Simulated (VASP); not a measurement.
# TeAs (I4/mmm) in VASP: a series of runs

TeAs is run at these levels: PBEsol+D3(BJ); tasks: single point.

Program: VASP 6.6.1. These are calculated values, not measurements. Logs are shortened: lines on timing, memory, paths and dates and some standing lists are left out, and cuts for length are marked.

### Step 1. The cell of the first run

The structure is tetragonal, space group I4/mmm (No. 139). The conventional cell has a = 4.407 Å, b = 4.407 Å, c = 5.935 Å, α = 90.00°, β = 90.00°, γ = 90.00°. Within 3.9 Å of Te (site symmetry 4/mmm) lie 6 As at 2.97 to 3.12 Å. As (site symmetry 4/mmm) has 6 Te at 2.97 to 3.12 Å within 3.9 Å.

### Step 2. Single point, PBEsol+D3(BJ) (strain +0.0500 x Voigt [1, 1, 0, 0, 0, 0])

File INCAR:

```
SYSTEM = TeAs
PREC = Accurate
ENCUT = 520
EDIFF = 1E-7
ISMEAR = 0
SIGMA = 0.15
LREAL = .FALSE.
LASPH = .TRUE.
NELM = 80
ALGO = Normal
ISIF = 2
LWAVE = .FALSE.
LCHARG = .FALSE.
GGA = PS
IVDW = 12
NBANDS = 12
```

File KPOINTS:

```
regular mesh
0
G
  14 14 14
  0 0 0
```

File POSCAR:

```
TeAs
1.0
    0.0000000000      3.1160503500      2.9676670000
    3.1160503500      0.0000000000      2.9676670000
    3.1160503500      3.1160503500      0.0000000000
Te As
1 1
Direct
    0.5000000000      0.5000000000      0.5000000000
    0.0000000000      0.0000000000      0.0000000000
```

Potentials or basis: VASP PAW PBE potentials, release 64 (Te, As).

Run with:

```bash
cat potpaw_PBE.64/Te/POTCAR potpaw_PBE.64/As/POTCAR > POTCAR
mpirun -np 1 vasp_std > vasp.out
```

OUTCAR:

```text
SYSTEM = TeAs
   PREC = Accurate
   ENCUT = 520
   EDIFF = 1E-7
   ISMEAR = 0
   LREAL = .FALSE.
   LASPH = .TRUE.
   NELM = 80
   ISIF = 2
   GGA = PS
   IVDW = 12
 IVDW          = 12

 ion  position               nearest neighbor table
   1  0.500  0.500  0.500-   2 2.97   2 2.97   2 3.12   2 3.12   2 3.12   2 3.12
   2  0.000  0.000  0.000-   1 2.97   1 2.97   1 3.12   1 3.12   1 3.12   1 3.12

  LATTYP: Found a body centered tetragonal cell.
 ALAT       =     4.4067606660
 C/A-ratio  =     1.3468700594

  Lattice vectors:

 A1 = (   0.0000000000,  -3.1160503500,  -2.9676670000)
 A2 = (   0.0000000000,   3.1160503500,  -2.9676670000)
 A3 = (   3.1160503500,   0.0000000000,   2.9676670000)

Analysis of symmetry for initial positions (statically):
=====================================================================
 Subroutine PRICEL returns:
 Original cell was already a primitive cell.

 Routine SETGRP: Setting up the symmetry group for a
 body centered tetragonal supercell.

 Subroutine GETGRP returns: Found 16 space group operations
 (whereof 16 operations were pure point group operations)
 out of a pool of 16 trial point group operations.

The static configuration has the point symmetry D_4h.

Analysis of symmetry for dynamics (positions and initial velocities):
=====================================================================
 Subroutine PRICEL returns:
 Original cell was already a primitive cell.

 Routine SETGRP: Setting up the symmetry group for a
 body centered tetragonal supercell.

 Subroutine GETGRP returns: Found 16 space group operations
 (whereof 16 operations were pure point group operations)
 out of a pool of 16 trial point group operations.

The dynamic configuration has the point symmetry D_4h.

 Subroutine INISYM returns: Found 16 space group operations
 (whereof 16 operations are pure point group operations),
 and found     1 'primitive' translations

----------------------------------------------------------------------------------------

                                     Primitive cell

  volume of cell :      57.6307

  direct lattice vectors                    reciprocal lattice vectors
     0.000000000  3.116050350  2.967667000    -0.160459538  0.160459538  0.168482515
     3.116050350  0.000000000  2.967667000     0.160459538 -0.160459538  0.168482515
     3.116050350  3.116050350  0.000000000     0.160459538  0.160459538 -0.168482515

  length of vectors
     4.303117150  4.303117150  4.406760666     0.282632066  0.282632066  0.282632066

  position of ions in fractional coordinates (direct lattice)
     0.500000000  0.500000000  0.500000000
     0.000000000  0.000000000  0.000000000

  ion indices of the primitive-cell ions
   primitive index   ion index
                 1           1
                 2           2

----------------------------------------------------------------------------------------

 KPOINTS: regular mesh

Automatic generation of k-mesh.
 Grid dimensions read from file:
 generate k-points for:   14   14   14

 Generating k-lattice:

  Cartesian coordinates                     Fractional coordinates (reciprocal lattice)
    -0.011461396  0.011461396  0.012034465     0.071428571 -0.000000000  0.000000000
     0.011461396 -0.011461396  0.012034465    -0.000000000  0.071428571  0.000000000
     0.011461396  0.011461396 -0.012034465     0.000000000  0.000000000  0.071428571

  Length of vectors
     0.020188005  0.020188005  0.020188005

  Shift w.r.t. Gamma in fractional coordinates (k-lattice)
     0.000000000  0.000000000  0.000000000

 Subroutine IBZKPT returns following result:
 ===========================================

 Found    244 irreducible k-points:

 Following reciprocal coordinates:
            Coordinates               Weight
  0.000000  0.000000  0.000000      1.000000
  0.071429  0.000000  0.000000      8.000000
  0.142857  0.000000  0.000000      8.000000
  0.214286  0.000000  0.000000      8.000000
  0.285714 -0.000000  0.000000      8.000000
  0.357143 -0.000000  0.000000      8.000000
[... 16 lines left out ...]
  0.214286  0.142857  0.000000      8.000000
  0.285714  0.142857  0.000000      8.000000
 [... further k-points ...]
   k-points           NKPTS =    244   k-points in BZ     NKDIM =    244   number of bands    NBANDS=     12
   number of dos      NEDOS =    301   number of ions     NIONS =      2
   total plane-waves  NPLWV =  36864
   dimension x,y,z NGX =    32 NGY =   32 NGZ =   36
   dimension x,y,z NGXF=    64 NGYF=   64 NGZF=   72
   ions per type =               1   1
   NGX,Y,Z   is equivalent  to a cutoff of  12.36, 12.36, 13.58 a.u.
   NGXF,Y,Z  is equivalent  to a cutoff of  24.73, 24.73, 27.16 a.u.
 SYSTEM =  TeAs
   PREC   = accura    normal or accurate (medium, high low for compatibility)
   ISTART =      0    job   : 0-new  1-cont  2-samecut
   ICHARG =      2    charge: 1-file 2-atom 10-const
   ISPIN  =      1    spin polarized calculation?
   LNONCOLLINEAR =      F non collinear calculations
   LSORBIT =      F    spin-orbit coupling
   LASPH  =      T    aspherical Exc in radial PAW
   ENCUT  =  520.0 eV  38.22 Ry    6.18 a.u.   8.00  8.00  8.19*2*pi/ulx,y,z
   NELM   =     80;   NELMIN=  2; NELMDL= -5     # of ELM steps
   EDIFF  = 0.1E-06   stopping-criterion for ELM
   LREAL  =      F    real-space projection
   EDIFFG = 0.1E-05   stopping-criterion for IOM
   NSW    =      0    number of steps for IOM
   IBRION =     -1    ionic relax: 0-MD 1-quasi-New 2-CG
   NFREE  =      0    steps in history (QN), initial steepest desc. (CG)
   ISIF   =      2    stress and relaxation
   ISYM   =      2    0-nonsym 1-usesym 2-fastsym
   POTIM  = 0.5000    time-step for ionic-motion
   TEBEG  =    0.0;   TEEND  =   0.0 temperature during run
   PSTRESS=    0.0 pullay stress
   NELECT =      11.0000    total number of electrons
   NUPDOWN=      -1.0000    fix difference up-down
   EMIN   =  10.00;   EMAX   =-10.00  energy-range for DOS
   EFERMI =   0.00;   METHOD = LEGACY
   ISMEAR =     0;   SIGMA  =   0.15  broadening in eV -4-tet -1-fermi 0-gaus
   EFERMI_NEDOS =   21; number of points for ismear=-14 and -15
   IALGO  =     38    algorithm
   IMIX   =      4    mixing-type and parameters
     AMIX     =   0.40;   BMIX     =  1.00
     AMIX_MAG =   1.60;   BMIX_MAG =  1.00
  volume/ion in A,a.u.               =      28.82       194.46
  Fermi-wavevector in a.u.,A,eV,Ry     =   0.942586  1.781229 12.088348  0.888469
  Thomas-Fermi vector in A             =   2.070210
   LORBIT       =      0    0 simple, 1 ext, 2 COOP (PROOUT), +10 PAW based schemes
   GGA     = PS    functional components
   LHFCALC =     F    Hartree Fock is set to
   AEXX    =    0.0000 exact exchange contribution
   IVDW    =    12    specifies the selected vdW correction
   LEPSILON=     F    determine dielectric tensor
   LRPA    =     F    only Hartree local field effects (RPA)
 non-spin polarized calculation
 Gauss-broadening in eV      SIGMA  =   0.15
  energy-cutoff  :      520.00
  volume of cell :       57.63
 maximum number of plane-waves:      1576
   NGX = 15   NGY = 15   NGZ = 17

 number of electron      10.9999999 magnetization

 Free energy of the ion-electron system (eV)
  ---------------------------------------------------
  ext. energy  EPLUGINS =         0.00000000
  ---------------------------------------------------
  free energy    TOTEN  =        -8.28766188 eV

  energy without entropy =       -8.27533015  energy(sigma->0) =       -8.28149601

 E-fermi :   5.0603     XC(G=0):  -9.5044

 val. band max:        5.0599669412   @ k =  -0.3571   0.4286   0.2143
 cond. band min:       5.0667655145   @ k =  -0.2857   0.2143   0.1429
 fundamental gap:      0.0067985733
 Fermi energy:         5.0603499356

 k-point     1 :       0.0000    0.0000    0.0000
  band No.  band energies     occupation
      1      -8.3723      2.00000
      2      -2.3345      2.00000
      3       2.3138      2.00000
      4       3.0564      2.00000
      5       3.0564      2.00000
      6       6.8124      0.00000
      7       6.8124      0.00000
      8       8.0399      0.00000
      9      10.1255      0.00000
     10      10.1255      0.00000
     11      10.5583      0.00000
     12      11.7094      0.00000

 k-point     2 :       0.0714    0.0000    0.0000
  band No.  band energies     occupation
      1      -8.3228      2.00000
      2      -2.4724      2.00000
      3       2.3669      2.00000
      4       3.0589      2.00000
      5       3.0788      2.00000
      6       6.6385      0.00000
      7       6.6401      0.00000
      8       7.8135      0.00000
      9      10.1347      0.00000
     10      10.2382      0.00000
     11      10.5930      0.00000
     12      11.9874      0.00000

 k-point     3 :       0.1429    0.0000    0.0000
  band No.  band energies     occupation
      1      -8.1749      2.00000
      2      -2.8520      2.00000
      3       2.5061      2.00000
      4       3.0710      2.00000
      5       3.1415      2.00000
      6       6.2119      0.00000
      7       6.2131      0.00000
      8       7.2663      0.00000
      9      10.1787      0.00000
     10      10.5707      0.00000
     11      10.8139      0.00000
     12      12.7119      0.00000
[... 286 lines left out ...]
 k-point    23 :       0.2143    0.1429    0.0000
  band No.  band energies     occupation
      1      -7.8838      2.00000
      2      -3.4292      2.00000
      3       2.3869      2.00000
      4       2.3959      2.00000
      5       4.1950      2.00000
      6       4.7383      1.99760
      7       7.0265      0.00000
      8       7.0298      0.00000
      9       9.2868      0.00000
     10      11.8201      0.00000
     11      11.8729      0.00000
     12      12.4686      0.00000

 k-point    24 :       0.2857    0.1429    0.0000
  band No.  band energies     occupation
      1      -7.5987      2.00000
      2      -3.9055      2.00000
      3       2.2854      2.00000
      4       2.3127      2.00000
      5       3.7218      2.00000
      6       5.0009      1.42486
      7       6.7199      0.00000
      8       6.7397      0.00000
      9       9.3524      0.00000
     10      12.4557      0.00000
     11      12.6354      0.00000
     12      13.2788      0.00000

 [... further k-points ...]

------------------------ aborting loop because EDIFF is reached ----------------------------------------

 Edisp (eV)   -0.74051

 E8    (eV) :    -0.4915

  FORCE on cell =-STRESS in cart. coord.  units (eV):
  Direction    XX          YY          ZZ          XY          YZ          ZX
  --------------------------------------------------------------------------------------
  -------------------------------------------------------------------------------------
  Total      -3.72695    -3.72695    -2.46941     0.00000    -0.00000     0.00000
  in kB    -103.61202  -103.61202   -68.65136     0.00000    -0.00000     0.00000
  external pressure =      -91.96 kB  Pullay stress =        0.00 kB

 VOLUME and BASIS-vectors are now :
 -----------------------------------------------------------------------------
  energy-cutoff  :      520.00
  volume of cell :       57.63
      direct lattice vectors                 reciprocal lattice vectors
     0.000000000  3.116050350  2.967667000    -0.160459538  0.160459538  0.168482515
     3.116050350  0.000000000  2.967667000     0.160459538 -0.160459538  0.168482515
     3.116050350  3.116050350  0.000000000     0.160459538  0.160459538 -0.168482515

 POSITION                                       TOTAL-FORCE (eV/Angst)
 -----------------------------------------------------------------------------------
      3.11605      3.11605      2.96767        -0.000000      0.000000     -0.000000
      0.00000      0.00000      0.00000         0.000000     -0.000000      0.000000
 -----------------------------------------------------------------------------------
    total drift:                                0.000000     -0.000000     -0.000000

  FREE ENERGIE OF THE ION-ELECTRON SYSTEM (eV)
  ---------------------------------------------------
  free  energy   TOTEN  =        -9.0281760057 eV

  energy  without entropy=       -9.0158442754  energy(sigma->0) =       -9.02201014
```

Wall time 44 s (1 thread of Intel Xeon 6975P-C (Granite Rapids), shared host); peak memory 0.34 GiB.

Results:

```
Free energy                : -9.0282 eV
Pressure                   : -9.2 GPa
Band gap on the k mesh     : zero (an odd number of electrons rules out a gap without spin polarisation)
Dispersion energy per atom : -0.370 eV
```

Caveat: the cell differs from its parent crystal (strain +0.0500 x Voigt [1, 1, 0, 0, 0, 0]); the cell stands under tension; the PAW data sets were made with another functional, which shifts forces and pressure a little; spin-orbit coupling is left out, which moves the levels of the heavy elements.

### Step 3. Single point, PBEsol+D3(BJ) (strain +0.0750 x Voigt [1, 1, 0, 0, 0, 0])

File INCAR:

```
ALGO = Normal
EDIFF = 1E-6
ENCUT = 520
GGA = PS
ISIF = 2
ISMEAR = 0
IVDW = 12
LASPH = T
LCHARG = T
LELF = T
LREAL = F
LVHAR = T
LWAVE = F
NBANDS = 12
NELM = 100
PREC = Accurate
SIGMA = 0.15
```

File KPOINTS:

```
k-points
0
Gamma
  14 14 14
```

File POSCAR:

```
TeAs
1.0
    0.0000000000      3.1902420250      2.9676670000
    3.1902420250      0.0000000000      2.9676670000
    3.1902420250      3.1902420250      0.0000000000
Te As
1 1
Direct
    0.5000000000      0.5000000000      0.5000000000
    0.0000000000      0.0000000000      0.0000000000
```

Potentials or basis: VASP PAW PBE potentials, release 64 (Te, As).

Run with:

```bash
cat potpaw_PBE.64/Te/POTCAR potpaw_PBE.64/As/POTCAR > POTCAR
mpirun -np 1 vasp_std > vasp.out
```

OUTCAR:

```text
EDIFF = 1E-6
   ENCUT = 520
   GGA = PS
   ISIF = 2
   ISMEAR = 0
   IVDW = 12
   LASPH = T
   LREAL = F
   NELM = 100
   PREC = Accurate
 IVDW          = 12

 ion  position               nearest neighbor table
   1  0.500  0.500  0.500-   2 2.97   2 2.97   2 3.19   2 3.19   2 3.19   2 3.19
   2  0.000  0.000  0.000-   1 2.97   1 2.97   1 3.19   1 3.19   1 3.19   1 3.19

  LATTYP: Found a body centered tetragonal cell.
 ALAT       =     4.5116835390
 C/A-ratio  =     1.3155474999

  Lattice vectors:

 A1 = (   0.0000000000,  -3.1902420250,  -2.9676670000)
 A2 = (   0.0000000000,   3.1902420250,  -2.9676670000)
 A3 = (   3.1902420250,   0.0000000000,   2.9676670000)

Analysis of symmetry for initial positions (statically):
=====================================================================
 Subroutine PRICEL returns:
 Original cell was already a primitive cell.

 Routine SETGRP: Setting up the symmetry group for a
 body centered tetragonal supercell.

 Subroutine GETGRP returns: Found 16 space group operations
 (whereof 16 operations were pure point group operations)
 out of a pool of 16 trial point group operations.

The static configuration has the point symmetry D_4h.

[... 174 lines left out ...]
      6       6.0236      0.00000
      7       6.0236      0.00000
      8       7.7693      0.00000
      9       9.6541      0.00000
     10       9.6541      0.00000
     11      10.2732      0.00000
     12      10.8323      0.00000
[... 331 lines left out ...]
 k-point    24 :       0.2857    0.1429    0.0000
  band No.  band energies     occupation
      1      -7.8254      2.00000
      2      -4.5274      2.00000
      3       1.9574      2.00000
      4       1.9628      2.00000
      5       3.4383      2.00000
      6       4.4158      1.75148
      7       6.0018      0.00000
      8       6.0147      0.00000
      9       8.9790      0.00000
     10      12.0030      0.00000
     11      12.1820      0.00000
     12      12.3515      0.00000

 [... further k-points ...]

------------------------ aborting loop because EDIFF is reached ----------------------------------------

 Edisp (eV)   -0.70679

 E8    (eV) :    -0.4693

  FORCE on cell =-STRESS in cart. coord.  units (eV):
  Direction    XX          YY          ZZ          XY          YZ          ZX
  --------------------------------------------------------------------------------------
  -------------------------------------------------------------------------------------
  Total      -4.39973    -4.39973    -2.75384     0.00000     0.00000     0.00000
  in kB    -116.69288  -116.69288   -73.03928     0.00000     0.00000     0.00000
  external pressure =     -102.14 kB  Pullay stress =        0.00 kB

 VOLUME and BASIS-vectors are now :
 -----------------------------------------------------------------------------
  energy-cutoff  :      520.00
  volume of cell :       60.41
      direct lattice vectors                 reciprocal lattice vectors
     0.000000000  3.190242025  2.967667000    -0.156727921  0.156727921  0.168482515
     3.190242025  0.000000000  2.967667000     0.156727921 -0.156727921  0.168482515
     3.190242025  3.190242025  0.000000000     0.156727921  0.156727921 -0.168482515

 POSITION                                       TOTAL-FORCE (eV/Angst)
 -----------------------------------------------------------------------------------
      3.19024      3.19024      2.96767         0.000000     -0.000000      0.000000
      0.00000      0.00000      0.00000        -0.000000      0.000000      0.000000
 -----------------------------------------------------------------------------------
    total drift:                                0.000000     -0.000000     -0.000000

  FREE ENERGIE OF THE ION-ELECTRON SYSTEM (eV)
  ---------------------------------------------------
  free  energy   TOTEN  =        -8.8362485942 eV

  energy  without entropy=       -8.8233194382  energy(sigma->0) =       -8.82978402
```

OSZICAR:

```text
N       E                     dE             d eps       ncg     rms          rms(c)
DAV:   1     0.281413330257E+02    0.28141E+02   -0.40736E+03  5856   0.709E+02
DAV:   2    -0.640389674385E+01   -0.34545E+02   -0.32922E+02  8164   0.108E+02
DAV:   3    -0.811857925226E+01   -0.17147E+01   -0.16986E+01  7340   0.238E+01
DAV:   4    -0.813841509801E+01   -0.19836E-01   -0.19832E-01  6912   0.308E+00
DAV:   5    -0.813877891155E+01   -0.36381E-03   -0.36381E-03  7308   0.436E-01    0.598E+00
DAV:   6    -0.812973252851E+01    0.90464E-02   -0.43264E-02  6632   0.703E-01    0.355E+00
DAV:   7    -0.812933664916E+01    0.39588E-03   -0.10972E-02  6764   0.559E-01    0.917E-01
DAV:   8    -0.812954293448E+01   -0.20629E-03   -0.42604E-04  7332   0.121E-01    0.224E-01
DAV:   9    -0.812945986781E+01    0.83067E-04   -0.21233E-04  6528   0.670E-02    0.550E-02
DAV:  10    -0.812945929940E+01    0.56840E-06   -0.12058E-05  7264   0.163E-02    0.703E-03
DAV:  11    -0.812945927630E+01    0.23100E-07   -0.12088E-06  5072   0.618E-03
   1 F= -.88362486E+01 E0= -.88297840E+01  d E =-.129292E-01
```

stdout:

```text
POSCAR found type information on POSCAR TeAs
 POSCAR found :  2 types and       2 ions
 scaLAPACK will be used
 -----------------------------------------------------------------------------
|                                                                             |
|                                                                             |
|     You enforced a specific xc type in the INCAR file but a different       |
|     I HOPE YOU KNOW WHAT YOU ARE DOING!                                     |
|                                                                             |
 -----------------------------------------------------------------------------

 LDA part: xc-table for (Slater+PW92), standard interpolation
 POSCAR, INCAR and KPOINTS ok, starting setup
 FFT: planning ... GRIDC
 FFT: planning ... GRID_SOFT
 FFT: planning ... GRID
 WAVECAR not read
 entering main loop
```

It took 46 s on 1 thread of Intel Xeon 6975P-C (Granite Rapids), shared host; peak memory 0.34 GiB.

Results:

* Free energy: -8.8362 eV
* Pressure: -10.2 GPa
* Band gap on the k mesh: zero (an odd number of electrons rules out a gap without spin polarisation)
* Dispersion energy per atom: -0.353 eV

Caveat: the cell differs from its parent crystal (strain +0.0750 x Voigt [1, 1, 0, 0, 0, 0]); the cell stands under tension; the PAW data sets were made with another functional, which shifts forces and pressure a little; spin-orbit coupling is left out, which moves the levels of the heavy elements.

[end of part 1 of 2]
